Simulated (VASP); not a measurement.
# ScPd3 (Pm-3m) in VASP: settings compared, part 2 of 2

VASP 6.6.1. Earlier steps stand in the parts before.

### 4 Single point, PBEsol

This run uses another cell than the first one, of 15.30 Å³/atom, 1.031 times its volume.

File INCAR:

```
SYSTEM = ScPd3
  PREC = Accurate
  ENCUT = 520
  EDIFF = 1E-6
  ISMEAR = 1
  SIGMA = 0.2
  LREAL = .FALSE.
  LASPH = .TRUE.
  NELM = 100
  ALGO = Normal
  ISIF = 2
  LWAVE = .FALSE.
  LCHARG = .FALSE.
  GGA = PS
  NBANDS = 28
```

File KPOINTS:

```
Automatic mesh
0
Gamma
  7 7 7
  0.5 0.5 0.5
```

File POSCAR:

```
ScPd3
1.0
    3.9410837030      0.0000000000      0.0000000000
    0.0000000000      3.9410837030      0.0000000000
    0.0000000000      0.0000000000      3.9410837030
Sc Pd
1 3
Direct
    0.0000000000      0.0000000000      0.0000000000
    0.0000000000      0.5000000000      0.5000000000
    0.5000000000      0.0000000000      0.5000000000
    0.5000000000      0.5000000000      0.0000000000
```

Potentials or basis: VASP PAW PBE potentials, release 64 (Sc_sv, Pd).

Launch:

```
$ cat potpaw_PBE.64/Sc_sv/POTCAR potpaw_PBE.64/Pd/POTCAR > POTCAR
$ mpirun -np 1 vasp_std > vasp.out
```

OUTCAR:

```text
SYSTEM = ScPd3
   PREC = Accurate
   ENCUT = 520
   EDIFF = 1E-6
   ISMEAR = 1
   LREAL = .FALSE.
   LASPH = .TRUE.
   NELM = 100
   ISIF = 2
   GGA = PS

 ion  position               nearest neighbor table
   1  0.000  0.000  0.000-   2 2.79   3 2.79   4 2.79   2 2.79   3 2.79   2 2.79   4 2.79   2 2.79
                             3 2.79   4 2.79   3 2.79   4 2.79
   2  0.000  0.500  0.500-   1 2.79   3 2.79   4 2.79   1 2.79   4 2.79   1 2.79   3 2.79   1 2.79
                             3 2.79   4 2.79   4 2.79   3 2.79
   3  0.500  0.000  0.500-   1 2.79   2 2.79   4 2.79   1 2.79   4 2.79   2 2.79   4 2.79   4 2.79
                             1 2.79   2 2.79   1 2.79   2 2.79
   4  0.500  0.500  0.000-   1 2.79   2 2.79   3 2.79   2 2.79   3 2.79   1 2.79   3 2.79   3 2.79
                             1 2.79   2 2.79   2 2.79   1 2.79

  LATTYP: Found a simple cubic cell.
 ALAT       =     3.9410837030

  Lattice vectors:

 A1 = (   3.9410837030,   0.0000000000,   0.0000000000)
 A2 = (   0.0000000000,   3.9410837030,   0.0000000000)
 A3 = (   0.0000000000,   0.0000000000,   3.9410837030)

Analysis of symmetry for initial positions (statically):
=====================================================================
 Subroutine PRICEL returns:
 Original cell was already a primitive cell.

 Routine SETGRP: Setting up the symmetry group for a
 simple cubic supercell.

 Subroutine GETGRP returns: Found 48 space group operations
 (whereof 48 operations were pure point group operations)
 out of a pool of 48 trial point group operations.

The static configuration has the point symmetry O_h .

Analysis of symmetry for dynamics (positions and initial velocities):
=====================================================================
 Subroutine PRICEL returns:
 Original cell was already a primitive cell.

 Routine SETGRP: Setting up the symmetry group for a
 simple cubic supercell.

 Subroutine GETGRP returns: Found 48 space group operations
 (whereof 48 operations were pure point group operations)
 out of a pool of 48 trial point group operations.

The dynamic configuration has the point symmetry O_h .
[... 121 lines left out ...]
  Thomas-Fermi vector in A             =   2.552001
   LORBIT       =      0    0 simple, 1 ext, 2 COOP (PROOUT), +10 PAW based schemes
   GGA     = PS    functional components
   LHFCALC =     F    Hartree Fock is set to
   AEXX    =    0.0000 exact exchange contribution
   IVDW    =     0    specifies the selected vdW correction
   LEPSILON=     F    determine dielectric tensor
   LRPA    =     F    only Hartree local field effects (RPA)
 non-spin polarized calculation
 Methfessel and Paxton  Order N= 1 SIGMA  =   0.20
  energy-cutoff  :      520.00
  volume of cell :       61.21
 maximum number of plane-waves:      1662
 NGX is ok and might be reduce to    30
   NGX = 15   NGY = 15   NGZ = 15

 number of electron      41.0000013 magnetization

 Free energy of the ion-electron system (eV)
  ---------------------------------------------------
  ext. energy  EPLUGINS =         0.00000000
  ---------------------------------------------------
  free energy    TOTEN  =       -27.91937444 eV

  energy without entropy =      -27.91424731  energy(sigma->0) =      -27.91766540

 E-fermi :   8.6395     XC(G=0): -12.8950

 val. band max:        8.6246555340   @ k =   0.5000   0.5000   0.3571
 cond. band min:       8.6439968716   @ k =   0.5000   0.0714   0.0714
 fundamental gap:      0.0193413376
 Fermi energy:         8.6394687158

 k-point     1 :       0.0714    0.0714    0.0714
  band No.  band energies     occupation
      1     -40.2007      2.00000
      2     -18.9393      2.00000
      3     -18.9369      2.00000
      4     -18.9369      2.00000
      5       1.9786      2.00000
      6       3.6474      2.00000
[... 609 lines left out ...]
     27      12.4247     -0.00000
     28      12.4247     -0.00000

------------------------ aborting loop because EDIFF is reached ----------------------------------------

  FORCE on cell =-STRESS in cart. coord.  units (eV):
  Direction    XX          YY          ZZ          XY          YZ          ZX
  --------------------------------------------------------------------------------------
  -------------------------------------------------------------------------------------
  Total        0.0546725      0.0546725      0.0546725     -0.0000000      0.0000000     -0.0000000
  in kB        1.4309757      1.4309757      1.4309757     -0.0000000      0.0000000     -0.0000000
  external PRESSURE =       1.4309757 kB  Pullay stress =       0.0000000 kB

 VOLUME and BASIS-vectors are now :
 -----------------------------------------------------------------------------
  energy-cutoff  :      520.00
  volume of cell :       61.21
      direct lattice vectors                 reciprocal lattice vectors
     3.941083703  0.000000000  0.000000000     0.253737316  0.000000000  0.000000000
     0.000000000  3.941083703  0.000000000     0.000000000  0.253737316  0.000000000
     0.000000000  0.000000000  3.941083703     0.000000000  0.000000000  0.253737316

 POSITION                                       TOTAL-FORCE (eV/Angst)
 -----------------------------------------------------------------------------------
      0.00000      0.00000      0.00000         0.000000      0.000000      0.000000
      0.00000      1.97054      1.97054         0.000000      0.000000      0.000000
      1.97054      0.00000      1.97054         0.000000      0.000000      0.000000
      1.97054      1.97054      0.00000         0.000000      0.000000      0.000000
 -----------------------------------------------------------------------------------
    total drift:                                0.000000      0.000000     -0.000000

  FREE ENERGIE OF THE ION-ELECTRON SYSTEM (eV)
  ---------------------------------------------------
  free  energy   TOTEN  =       -27.9193744432 eV

  energy  without entropy=      -27.9142473114  energy(sigma->0) =      -27.91766540
```

OSZICAR:

```text
N       E                     dE             d eps       ncg     rms          rms(c)
DAV:   1     0.374409935137E+03    0.37441E+03   -0.19095E+04  1120   0.153E+03
DAV:   2    -0.476302321753E+00   -0.37489E+03   -0.36403E+03  1120   0.431E+02
DAV:   3    -0.287447709670E+02   -0.28268E+02   -0.26024E+02  1612   0.108E+02
DAV:   4    -0.300101766758E+02   -0.12654E+01   -0.12514E+01  1672   0.263E+01
DAV:   5    -0.300166134307E+02   -0.64368E-02   -0.64352E-02  1388   0.157E+00    0.146E+01
DAV:   6    -0.281927360726E+02    0.18239E+01   -0.39000E+00  1632   0.188E+01    0.539E+00
DAV:   7    -0.280249994297E+02    0.16774E+00   -0.82500E-01  1632   0.109E+01    0.299E+00
DAV:   8    -0.279310968753E+02    0.93903E-01   -0.26702E-01  1696   0.491E+00    0.145E+00
DAV:   9    -0.279197691934E+02    0.11328E-01   -0.13659E-02  1364   0.822E-01    0.212E-01
DAV:  10    -0.279193651531E+02    0.40404E-03   -0.58098E-04  1680   0.229E-01    0.550E-02
DAV:  11    -0.279193741259E+02   -0.89728E-05   -0.43292E-05  1652   0.649E-02    0.834E-03
DAV:  12    -0.279193744432E+02   -0.31736E-06   -0.29476E-06   712   0.144E-02
   1 F= -.27919374E+02 E0= -.27917665E+02  d E =-.512713E-02
```

stdout:

```text
POSCAR found type information on POSCAR ScPd
 POSCAR found :  2 types and       4 ions
 scaLAPACK will be used
 -----------------------------------------------------------------------------
|                                                                             |
|                                                                             |
|     You enforced a specific xc type in the INCAR file but a different       |
|     I HOPE YOU KNOW WHAT YOU ARE DOING!                                     |
|                                                                             |
 -----------------------------------------------------------------------------

 LDA part: xc-table for (Slater+PW92), standard interpolation
 POSCAR, INCAR and KPOINTS ok, starting setup
 FFT: planning ... GRIDC
 FFT: planning ... GRID_SOFT
 FFT: planning ... GRID
 WAVECAR not read
 entering main loop
```

It took 16 s on 1 thread of AMD EPYC 9R45 (Zen 5), shared host; peak memory 0.15 GiB.

What came out:

| Quantity | Value |
| --- | --- |
| Free energy | -27.9194 eV |
| Pressure | 0.1 GPa |
| Band gap on the k mesh | none (metal or under the smearing width) |

Caveat: the PAW data sets were made with another functional, which shifts forces and pressure a little.

### 5 The runs side by side

| level | potentials or basis | cell | gap on the mesh (eV) | pressure (GPa) |
| --- | --- | --- | --- | --- |
| LDA | VASP PAW LDA potentials, release 64 (Sc_sv, Pd) | Pm-3m, 14.84 Å³/atom | none | 0.6 |
| PBEsol+D3(BJ) | VASP PAW PBE potentials, release 64 (Sc_sv, Pd) | Pm-3m, 14.74 Å³/atom | none | 0.2 |
| PBEsol | VASP PAW PBE potentials, release 64 (Sc_sv, Pd) | Pm-3m, 15.3 Å³/atom | none | 0.1 |

Alike in all rows: task single point; no spin polarisation; k mesh 7 × 7 × 7, shifted; cutoff (eV) 520; smearing methfessel-paxton 0.2 eV.

Caveats: the PAW data sets were made with another functional, which shifts forces and pressure a little (some runs); pairwise dispersion overbinds metals, which lowers pressure and volume (some runs).

Total energies depend on the potentials used, so only differences within one code and one set of settings carry meaning.
